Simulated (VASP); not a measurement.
# TeAs (Fm-3m) in VASP: notebook

Runs on TeAs. Level: PBEsol+D3(BJ). Tasks: single point, relaxation of cell and atoms.

Everything below comes from runs of VASP 6.6.1. Logs are shortened: lines on timing, memory, paths and dates and some standing lists are left out, and cuts for length are marked.

## 1. The cell of the first run

Symmetry: Fm-3m, No. 225, cubic system. Conventional cell: a = 5.775 Å, b = 5.775 Å, c = 5.775 Å, α = 90.00°, β = 90.00°, γ = 90.00°. Te (site symmetry m-3m) has 6 As at 2.89 Å within 3.8 Å. Within 3.8 Å of As (site symmetry m-3m) lie 6 Te at 2.89 Å.

## 2. Single point, PBEsol+D3(BJ)

Contents of INCAR:

```
PREC = Accurate
ENCUT = 520
EDIFF = 1E-6
ISMEAR = 0
SIGMA = 0.1
LREAL = False
LASPH = True
NELM = 80
ALGO = Normal
ISIF = 2
LWAVE = False
LCHARG = True
GGA = PS
IVDW = 12
LELF = True
LVHAR = True
NBANDS = 12
```

Contents of KPOINTS:

```
Automatic mesh
0
Gamma
  12 12 12
```

Contents of POSCAR:

```
TeAs
1.0
    0.0000000000      2.8874411456      2.8874411456
    2.8874411456      0.0000000000      2.8874411456
    2.8874411456      2.8874411456      0.0000000000
Te As
1 1
Direct
    0.5000000000      0.5000000000      0.5000000000
    0.0000000000      0.0000000000      0.0000000000
```

Potentials or basis: VASP PAW PBE potentials, release 64 (Te, As).

Started as:

```
cat potpaw_PBE.64/Te/POTCAR potpaw_PBE.64/As/POTCAR > POTCAR
mpirun -np 1 vasp_std > vasp.out
```

OUTCAR:

```text
PREC = Accurate
   ENCUT = 520
   EDIFF = 1E-6
   ISMEAR = 0
   LREAL = False
   LASPH = True
   NELM = 80
   ISIF = 2
   GGA = PS
   IVDW = 12
 IVDW          = 12

 ion  position               nearest neighbor table
   1  0.500  0.500  0.500-   2 2.89   2 2.89   2 2.89   2 2.89   2 2.89   2 2.89
   2  0.000  0.000  0.000-   1 2.89   1 2.89   1 2.89   1 2.89   1 2.89   1 2.89

  LATTYP: Found a face centered cubic cell.
 ALAT       =     5.7748822912

  Lattice vectors:

 A1 = (   0.0000000000,   2.8874411456,   2.8874411456)
 A2 = (   2.8874411456,   0.0000000000,   2.8874411456)
 A3 = (   2.8874411456,   2.8874411456,   0.0000000000)

Analysis of symmetry for initial positions (statically):
=====================================================================
 Subroutine PRICEL returns:
 Original cell was already a primitive cell.

 Routine SETGRP: Setting up the symmetry group for a
 face centered cubic supercell.

 Subroutine GETGRP returns: Found 48 space group operations
 (whereof 48 operations were pure point group operations)
 out of a pool of 48 trial point group operations.

The static configuration has the point symmetry O_h .

Analysis of symmetry for dynamics (positions and initial velocities):
=====================================================================
 Subroutine PRICEL returns:
 Original cell was already a primitive cell.

 Routine SETGRP: Setting up the symmetry group for a
 face centered cubic supercell.

 Subroutine GETGRP returns: Found 48 space group operations
 (whereof 48 operations were pure point group operations)
 out of a pool of 48 trial point group operations.

The dynamic configuration has the point symmetry O_h .

 Subroutine INISYM returns: Found 48 space group operations
 (whereof 48 operations are pure point group operations),
 and found     1 'primitive' translations

----------------------------------------------------------------------------------------

                                     Primitive cell

  volume of cell :      48.1470

  direct lattice vectors                    reciprocal lattice vectors
     0.000000000  2.887441146  2.887441146    -0.173163703  0.173163703  0.173163703
     2.887441146  0.000000000  2.887441146     0.173163703 -0.173163703  0.173163703
     2.887441146  2.887441146  0.000000000     0.173163703  0.173163703 -0.173163703

  length of vectors
     4.083458429  4.083458429  4.083458429     0.299928331  0.299928331  0.299928331

  position of ions in fractional coordinates (direct lattice)
     0.500000000  0.500000000  0.500000000
     0.000000000  0.000000000  0.000000000

  ion indices of the primitive-cell ions
   primitive index   ion index
                 1           1
                 2           2

----------------------------------------------------------------------------------------

 KPOINTS: Automatic mesh

Automatic generation of k-mesh.
 Grid dimensions read from file:
 generate k-points for:   12   12   12

 Generating k-lattice:

  Cartesian coordinates                     Fractional coordinates (reciprocal lattice)
    -0.014430309  0.014430309  0.014430309     0.083333333  0.000000000  0.000000000
     0.014430309 -0.014430309  0.014430309     0.000000000  0.083333333  0.000000000
     0.014430309  0.014430309 -0.014430309     0.000000000  0.000000000  0.083333333

  Length of vectors
     0.024994028  0.024994028  0.024994028

  Shift w.r.t. Gamma in fractional coordinates (k-lattice)
     0.000000000  0.000000000  0.000000000

 Subroutine IBZKPT returns following result:
 ===========================================

 Found     72 irreducible k-points:

 Following reciprocal coordinates:
            Coordinates               Weight
  0.000000  0.000000  0.000000      1.000000
  0.083333  0.000000  0.000000      8.000000
  0.166667  0.000000  0.000000      8.000000
  0.250000  0.000000  0.000000      8.000000
  0.333333  0.000000  0.000000      8.000000
  0.416667  0.000000  0.000000      8.000000
[... 16 lines left out ...]
  0.500000  0.166667  0.000000     24.000000
 -0.416667  0.166667  0.000000     24.000000
 [... further k-points ...]
   k-points           NKPTS =     72   k-points in BZ     NKDIM =     72   number of bands    NBANDS=     12
   number of dos      NEDOS =    301   number of ions     NIONS =      2
   total plane-waves  NPLWV =  27000
   dimension x,y,z NGX =    30 NGY =   30 NGZ =   30
   dimension x,y,z NGXF=    60 NGYF=   60 NGZF=   60
   ions per type =               1   1
   NGX,Y,Z   is equivalent  to a cutoff of  12.21, 12.21, 12.21 a.u.
   NGXF,Y,Z  is equivalent  to a cutoff of  24.43, 24.43, 24.43 a.u.
 SYSTEM =  unknown system
   PREC   = accura    normal or accurate (medium, high low for compatibility)
   ISTART =      0    job   : 0-new  1-cont  2-samecut
   ICHARG =      2    charge: 1-file 2-atom 10-const
   ISPIN  =      1    spin polarized calculation?
   LNONCOLLINEAR =      F non collinear calculations
   LSORBIT =      F    spin-orbit coupling
   LASPH  =      T    aspherical Exc in radial PAW
   ENCUT  =  520.0 eV  38.22 Ry    6.18 a.u.   7.59  7.59  7.59*2*pi/ulx,y,z
   NELM   =     80;   NELMIN=  2; NELMDL= -5     # of ELM steps
   EDIFF  = 0.1E-05   stopping-criterion for ELM
   LREAL  =      F    real-space projection
   EDIFFG = 0.1E-04   stopping-criterion for IOM
   NSW    =      0    number of steps for IOM
   IBRION =     -1    ionic relax: 0-MD 1-quasi-New 2-CG
   NFREE  =      0    steps in history (QN), initial steepest desc. (CG)
   ISIF   =      2    stress and relaxation
   ISYM   =      2    0-nonsym 1-usesym 2-fastsym
   POTIM  = 0.5000    time-step for ionic-motion
   TEBEG  =    0.0;   TEEND  =   0.0 temperature during run
   PSTRESS=    0.0 pullay stress
   NELECT =      11.0000    total number of electrons
   NUPDOWN=      -1.0000    fix difference up-down
   EMIN   =  10.00;   EMAX   =-10.00  energy-range for DOS
   EFERMI =   0.00;   METHOD = LEGACY
   ISMEAR =     0;   SIGMA  =   0.10  broadening in eV -4-tet -1-fermi 0-gaus
   EFERMI_NEDOS =   21; number of points for ismear=-14 and -15
   IALGO  =     38    algorithm
   IMIX   =      4    mixing-type and parameters
     AMIX     =   0.40;   BMIX     =  1.00
     AMIX_MAG =   1.60;   BMIX_MAG =  1.00
  volume/ion in A,a.u.               =      24.07       162.46
  Fermi-wavevector in a.u.,A,eV,Ry     =   1.000805  1.891246 13.627727  1.001610
  Thomas-Fermi vector in A             =   2.133185
   LORBIT       =      0    0 simple, 1 ext, 2 COOP (PROOUT), +10 PAW based schemes
   GGA     = PS    functional components
   LHFCALC =     F    Hartree Fock is set to
   AEXX    =    0.0000 exact exchange contribution
   IVDW    =    12    specifies the selected vdW correction
   LEPSILON=     F    determine dielectric tensor
   LRPA    =     F    only Hartree local field effects (RPA)
 non-spin polarized calculation
 Gauss-broadening in eV      SIGMA  =   0.10
  energy-cutoff  :      520.00
  volume of cell :       48.15
 maximum number of plane-waves:      1316
   NGX = 15   NGY = 15   NGZ = 15

 number of electron      10.9999999 magnetization

 Free energy of the ion-electron system (eV)
  ---------------------------------------------------
  ext. energy  EPLUGINS =         0.00000000
  ---------------------------------------------------
  free energy    TOTEN  =        -8.48386187 eV

  energy without entropy =       -8.47801931  energy(sigma->0) =       -8.48094059

 E-fermi :   7.2935     XC(G=0): -10.2722

 val. band max:        7.2777835636   @ k =   0.5000   0.0833   0.0000
 cond. band min:       7.3091700500   @ k =   0.4167   0.1667   0.0833
 fundamental gap:      0.0313864865
 Fermi energy:         7.2934638356

 k-point     1 :       0.0000    0.0000    0.0000
  band No.  band energies     occupation
      1      -7.5914      2.00000
      2       0.7101      2.00000
      3       4.5348      2.00000
      4       4.5348      2.00000
      5       4.5348      2.00000
      6       9.8351      0.00000
      7       9.8351      0.00000
      8       9.8351      0.00000
      9      12.0432      0.00000
     10      12.0432      0.00000
     11      12.0432      0.00000
     12      14.3025      0.00000

 k-point     2 :       0.0833    0.0000    0.0000
  band No.  band energies     occupation
      1      -7.5082      2.00000
      2       0.3647      2.00000
      3       4.5495      2.00000
      4       4.5495      2.00000
      5       4.7192      2.00000
      6       9.4638      0.00000
      7       9.4638      0.00000
      8       9.5624      0.00000
      9      11.9704      0.00000
     10      12.2088      0.00000
     11      12.2088      0.00000
     12      14.8199      0.00000

 k-point     3 :       0.1667    0.0000    0.0000
  band No.  band energies     occupation
      1      -7.2593      2.00000
      2      -0.4724      2.00000
      3       4.6022      2.00000
      4       4.6022      2.00000
      5       5.0886      2.00000
      6       8.6630      0.00000
      7       8.6630      0.00000
      8       8.9335      0.00000
      9      12.0388      0.00000
     10      12.6948      0.00000
     11      12.6948      0.00000
     12      16.0571      0.00000
[... 286 lines left out ...]
 k-point    23 :       0.5000    0.1667    0.0000
  band No.  band energies     occupation
      1      -5.1259      2.00000
      2      -3.7928      2.00000
      3       3.0254      2.00000
      4       3.9196      2.00000
      5       4.2957      2.00000
      6       7.9767      0.00000
      7       8.4667      0.00000
      8       9.3408      0.00000
      9      12.8753      0.00000
     10      16.1617      0.00000
     11      17.1772      0.00000
     12      17.6230      0.00000

 k-point    24 :      -0.4167    0.1667    0.0000
  band No.  band energies     occupation
      1      -4.8721      2.00000
      2      -4.1042      2.00000
      3       2.6830      2.00000
      4       4.3318      2.00000
      5       4.7267      2.00000
      6       7.3316      0.58968
      7       7.9803      0.00000
      8       9.8210      0.00000
      9      14.2906      0.00000
     10      14.7176      0.00000
     11      15.7095      0.00000
     12      18.6760      0.00000

 [... further k-points ...]

------------------------ aborting loop because EDIFF is reached ----------------------------------------

 Edisp (eV)   -0.88689

 E8    (eV) :    -0.5880

  FORCE on cell =-STRESS in cart. coord.  units (eV):
  Direction    XX          YY          ZZ          XY          YZ          ZX
  --------------------------------------------------------------------------------------
  -------------------------------------------------------------------------------------
  Total       0.04209     0.04209     0.04209    -0.00000     0.00000     0.00000
  in kB       1.40054     1.40054     1.40054    -0.00000     0.00000     0.00000
  external pressure =        1.40 kB  Pullay stress =        0.00 kB

 VOLUME and BASIS-vectors are now :
 -----------------------------------------------------------------------------
  energy-cutoff  :      520.00
  volume of cell :       48.15
      direct lattice vectors                 reciprocal lattice vectors
     0.000000000  2.887441146  2.887441146    -0.173163703  0.173163703  0.173163703
     2.887441146  0.000000000  2.887441146     0.173163703 -0.173163703  0.173163703
     2.887441146  2.887441146  0.000000000     0.173163703  0.173163703 -0.173163703

 POSITION                                       TOTAL-FORCE (eV/Angst)
 -----------------------------------------------------------------------------------
      2.88744      2.88744      2.88744        -0.000000      0.000000      0.000000
      0.00000      0.00000      0.00000         0.000000      0.000000     -0.000000
 -----------------------------------------------------------------------------------
    total drift:                               -0.000000     -0.000000      0.000000

  FREE ENERGIE OF THE ION-ELECTRON SYSTEM (eV)
  ---------------------------------------------------
  free  energy   TOTEN  =        -9.3707554442 eV

  energy  without entropy=       -9.3649128777  energy(sigma->0) =       -9.36783416
```

It took 14 s on 1 thread of Intel Xeon 6975P-C (Granite Rapids), shared host; peak memory 0.2 GiB.

Results:

| Property | Result |
| --- | --- |
| Free energy | -9.3708 eV |
| Pressure | 0.1 GPa |
| Band gap on the k mesh | zero (an odd number of electrons leaves a band half filled) |
| Dispersion energy per atom | -0.443 eV |

Levels at points of the mesh, in eV from the Fermi level:
| k point | band 1 | band 2 | band 3 | band 4 | band 5 | band 6 | band 7 | band 8 | band 9 | band 10 |
| --- | --- | --- | --- | --- | --- | --- | --- | --- | --- | --- |
| (0.00, 0.00, 0.00) | -14.88 | -6.58 | -2.76 | -2.76 | -2.76 | 2.54 | 2.54 | 2.54 | 4.75 | 4.75 |
| (0.50, 0.00, 0.00) | -12.25 | -11.70 | -1.83 | -1.83 | -1.38 | -1.38 | -1.23 | -0.48 | 8.60 | 9.01 |
| (0.50, 0.50, 0.00) | -12.30 | -9.51 | -7.08 | -4.83 | -4.83 | 1.74 | 4.54 | 4.54 | 6.44 | 9.37 |

Caveat: the PAW data sets were made with another functional, which shifts forces and pressure a little; spin-orbit coupling is left out, which moves the levels of the heavy elements.

(Part 1 of 3 ends here.)
